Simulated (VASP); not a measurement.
# NbAu2 (P6/mmm) in VASP: a series of runs, part 3 of 3

VASP 6.6.1.

**5. Relaxation of cell and atoms, r2SCAN**

This run uses another cell than the first one, of 16.69 Å³/atom.

POSCAR

```
NbAu2
1.0
    4.6100000000      0.0000000000      0.0000000000
   -2.3050000000      3.9923771114      0.0000000000
    0.0000000000      0.0000000000      2.7200000000
Nb Au
1 2
Direct
    0.0000000000      0.0000000000      0.0000000000
    0.3333333333      0.6666666667      0.5000000000
    0.6666666667      0.3333333333      0.5000000000
```

INCAR.step1

```
PREC = Accurate
ENCUT = 600
ISMEAR = 0
SIGMA = 0.1
LREAL = F
LASPH = T
NELM = 100
GGA = PE
ALGO = Normal
EDIFF = 1E-4
LWAVE = T
LCHARG = F
KPAR = 4
```

INCAR.step2

```
PREC = Accurate
ENCUT = 600
EDIFF = 1E-6
ISMEAR = 0
SIGMA = 0.1
LREAL = F
LASPH = T
NELM = 100
ALGO = Normal
ISIF = 3
LWAVE = F
LCHARG = F
METAGGA = R2SCAN
LMIXTAU = T
IBRION = 2
NSW = 100
EDIFFG = -0.005
ISTART = 1
KPAR = 4
```

KPOINTS

```
Automatic mesh
0
Gamma
  12 12 16
```

Potentials or basis: VASP PAW PBE potentials, release 64 (Nb_sv, Au).

Started as:

```bash
> cat potpaw_PBE.64/Nb_sv/POTCAR potpaw_PBE.64/Au/POTCAR > POTCAR
> cp INCAR.step1 INCAR
> mpirun -np 4 vasp_std > vasp.out
> cp INCAR.step2 INCAR
> mpirun -np 4 vasp_std > vasp.out
```

OUTCAR:

```text
PREC = Accurate
   ENCUT = 600
   EDIFF = 1E-6
   ISMEAR = 0
   LREAL = F
   LASPH = T
   NELM = 100
   ISIF = 3
   METAGGA = R2SCAN
   IBRION = 2
   NSW = 100
   EDIFFG = -0.005
   ISTART = 1

 ion  position               nearest neighbor table
   1  0.000  0.000  0.000-   2 2.99   3 2.99   2 2.99   3 2.99   2 2.99   2 2.99   3 2.99   3 2.99
                             3 2.99   3 2.99   2 2.99   2 2.99
   2  0.333  0.667  0.500-   3 2.66   3 2.66   3 2.66   1 2.99   1 2.99   1 2.99   1 2.99   1 2.99
                             1 2.99
   3  0.667  0.333  0.500-   2 2.66   2 2.66   2 2.66   1 2.99   1 2.99   1 2.99   1 2.99   1 2.99
                             1 2.99

  LATTYP: Found a hexagonal cell.
 ALAT       =     4.6100000000
 C/A-ratio  =     0.5900216920

  Lattice vectors:

[... 218 lines left out ...]

 number of electron      34.9999997 magnetization

 E-fermi :   9.8138     XC(G=0): -13.3228

 val. band max:        9.8057448606   @ k =   0.0833   0.0000   0.3750
 cond. band min:       9.8158718555   @ k =   0.3333   0.1667   0.4375
 fundamental gap:      0.0101269949
 Fermi energy:         9.8138483230

 k-point     1 :       0.0000    0.0000    0.0000
  band No.  band energies     occupation
      1     -47.8465      2.00000
      2     -23.2447      2.00000
      3     -23.2447      2.00000
      4     -22.3449      2.00000
      5       0.3609      2.00000
      6       2.8009      2.00000
[... 825 lines left out ...]
--------------------------------------- Ionic step        9  -------------------------------------------

 number of electron      35.0000003 magnetization

 Free energy of the ion-electron system (eV)
  ---------------------------------------------------
  ext. energy  EPLUGINS =         0.00000000
  ---------------------------------------------------
  free energy    TOTEN  =      -126.52594487 eV

  energy without entropy =     -126.51923324  energy(sigma->0) =     -126.52258906

 E-fermi :  10.9038     XC(G=0): -13.7657

 val. band max:       10.9032119041   @ k =   0.2500  -0.0000   0.2500
 cond. band min:      10.9149521993   @ k =   0.4167   0.1667   0.4375
 fundamental gap:      0.0117402951
 Fermi energy:        10.9037554639

 k-point     1 :       0.0000    0.0000    0.0000
  band No.  band energies     occupation
      1     -46.7001      2.00000
      2     -22.1150      2.00000
      3     -22.1150      2.00000
      4     -21.1187      2.00000
      5       0.8250      2.00000
      6       3.2999      2.00000
[... 597 lines left out ...]
  FREE ENERGIE OF THE ION-ELECTRON SYSTEM (eV)
  ---------------------------------------------------
  free  energy   TOTEN  =      -126.5259448741 eV

  energy  without entropy=     -126.5192332395  energy(sigma->0) =     -126.52258906

 reached required accuracy - stopping structural energy minimisation
```

OSZICAR.step1:

```text
N       E                     dE             d eps       ncg     rms          rms(c)
DAV:   1     0.337733680615E+03    0.33773E+03   -0.20325E+04  7182   0.185E+03
DAV:   2    -0.869775619389E+00   -0.33860E+03   -0.32972E+03  8170   0.530E+02
DAV:   3    -0.179964155391E+02   -0.17127E+02   -0.16454E+02 11124   0.972E+01
DAV:   4    -0.188471130913E+02   -0.85070E+00   -0.84369E+00 10247   0.199E+01
DAV:   5    -0.188775543429E+02   -0.30441E-01   -0.30398E-01 11016   0.376E+00    0.155E+01
DAV:   6    -0.173225208007E+02    0.15550E+01   -0.58423E+00  8013   0.209E+01    0.101E+01
DAV:   7    -0.170846045454E+02    0.23792E+00   -0.10543E+00 11432   0.101E+01    0.468E+00
DAV:   8    -0.170376409482E+02    0.46964E-01   -0.19800E-01  8047   0.384E+00    0.223E+00
DAV:   9    -0.170349180131E+02    0.27229E-02   -0.22679E-02 10107   0.128E+00    0.302E-01
DAV:  10    -0.170343456097E+02    0.57240E-03   -0.20270E-03 11040   0.403E-01    0.864E-02
DAV:  11    -0.170343757636E+02   -0.30154E-04   -0.13619E-04  5440   0.105E-01
   1 F= -.17034376E+02 E0= -.17031336E+02  d E =-.607942E-02
```

Run time: 21 min. Hardware: 4 MPI ranks of Oxide Virtual Turin-like, shared host; peak memory 0.36 GiB.

What came out:

- Free energy: -126.5259 eV
- Relaxed volume: 17.22 Å³/atom
- Relaxed cell: a = 4.662 Å, b = 4.662 Å, c = 2.744 Å, α = 90.00°, β = 90.00°, γ = 120.00°
- Space group after relaxing (to 0.1 Å): P6/mmm (No. 191)
- Energy gained by relaxing: 10.8 meV/atom
- Ionic steps: 9
- Pressure after relaxing: 0.0 GPa
- Band gap on the k mesh: zero (an odd number of electrons rules out a gap without spin polarisation)

The path:
| step | energy change (eV) | largest force (eV/Å) | pressure (GPa) | volume (Å³) |
| --- | --- | --- | --- | --- |
| 1 | 0.0000 | 0.0000 | 6.67 | 50.06 |
| 2 | 0.1012 | 0.0000 | -11.05 | 55.26 |
| 3 | -0.0322 | 0.0000 | -0.13 | 51.70 |
| 4 | -0.0322 | 0.0000 | -0.02 | 51.66 |
| 5 | -0.0322 | 0.0000 | 0.10 | 51.63 |
| 6 | -0.0323 | 0.0000 | 0.12 | 51.63 |
| 7 | -0.0323 | 0.0000 | 0.12 | 51.63 |
| 8 | -0.0322 | 0.0000 | -0.18 | 51.71 |
| 9 | -0.0323 | 0.0000 | 0.02 | 51.66 |

Final structure:
```
Nb Au
1.0
     4.66201    0.00000    0.00000
    -2.33101    4.03742    0.00000
     0.00000    0.00000    2.74445
Nb Au
1 2
Direct
  0.00000 0.00000 0.00000
  0.33333 0.66667 0.50000
  0.66667 0.33333 0.50000
```

Caveat: the PAW data sets were made with another functional, which shifts forces and pressure a little; spin-orbit coupling is left out, which moves the levels of the heavy elements. Zero-point motion and thermal expansion aren't in these numbers.

**6. The runs side by side**

| task | cell | cutoff (eV) | gap on the mesh (eV) | pressure (GPa) |
| --- | --- | --- | --- | --- |
| single point | a = 4.755, b = 4.755, c = 2.795 Å, angles 90.0, 90.0, 120.0°, 3 atoms | 520 | none | -9.7 |
| single point | a = 4.814, b = 4.814, c = 2.829 Å, angles 90.0, 90.0, 120.0°, 3 atoms | 520 | none | -14.5 |
| relaxation of shape and atoms at fixed volume | relaxed from a = 4.566, b = 4.566, c = 2.688 Å, angles 90.0, 90.0, 120.0°, 3 atoms | 600 | none | 14.4 |
| relaxation of cell and atoms | relaxed from a = 4.610, b = 4.610, c = 2.720 Å, angles 90.0, 90.0, 120.0°, 3 atoms | 600 | none | 0.0 |

Alike in all rows: level r2SCAN; potentials or basis VASP PAW PBE potentials, release 64 (Nb_sv, Au); no spin polarisation; k mesh 12 × 12 × 16; smearing gaussian 0.1 eV.

Caveats: the PAW data sets were made with another functional, which shifts forces and pressure a little; spin-orbit coupling is left out, which moves the levels of the heavy elements; the cell stands under tension (at least some runs).

Absolute energies hang on the potentials; compare differences alone.
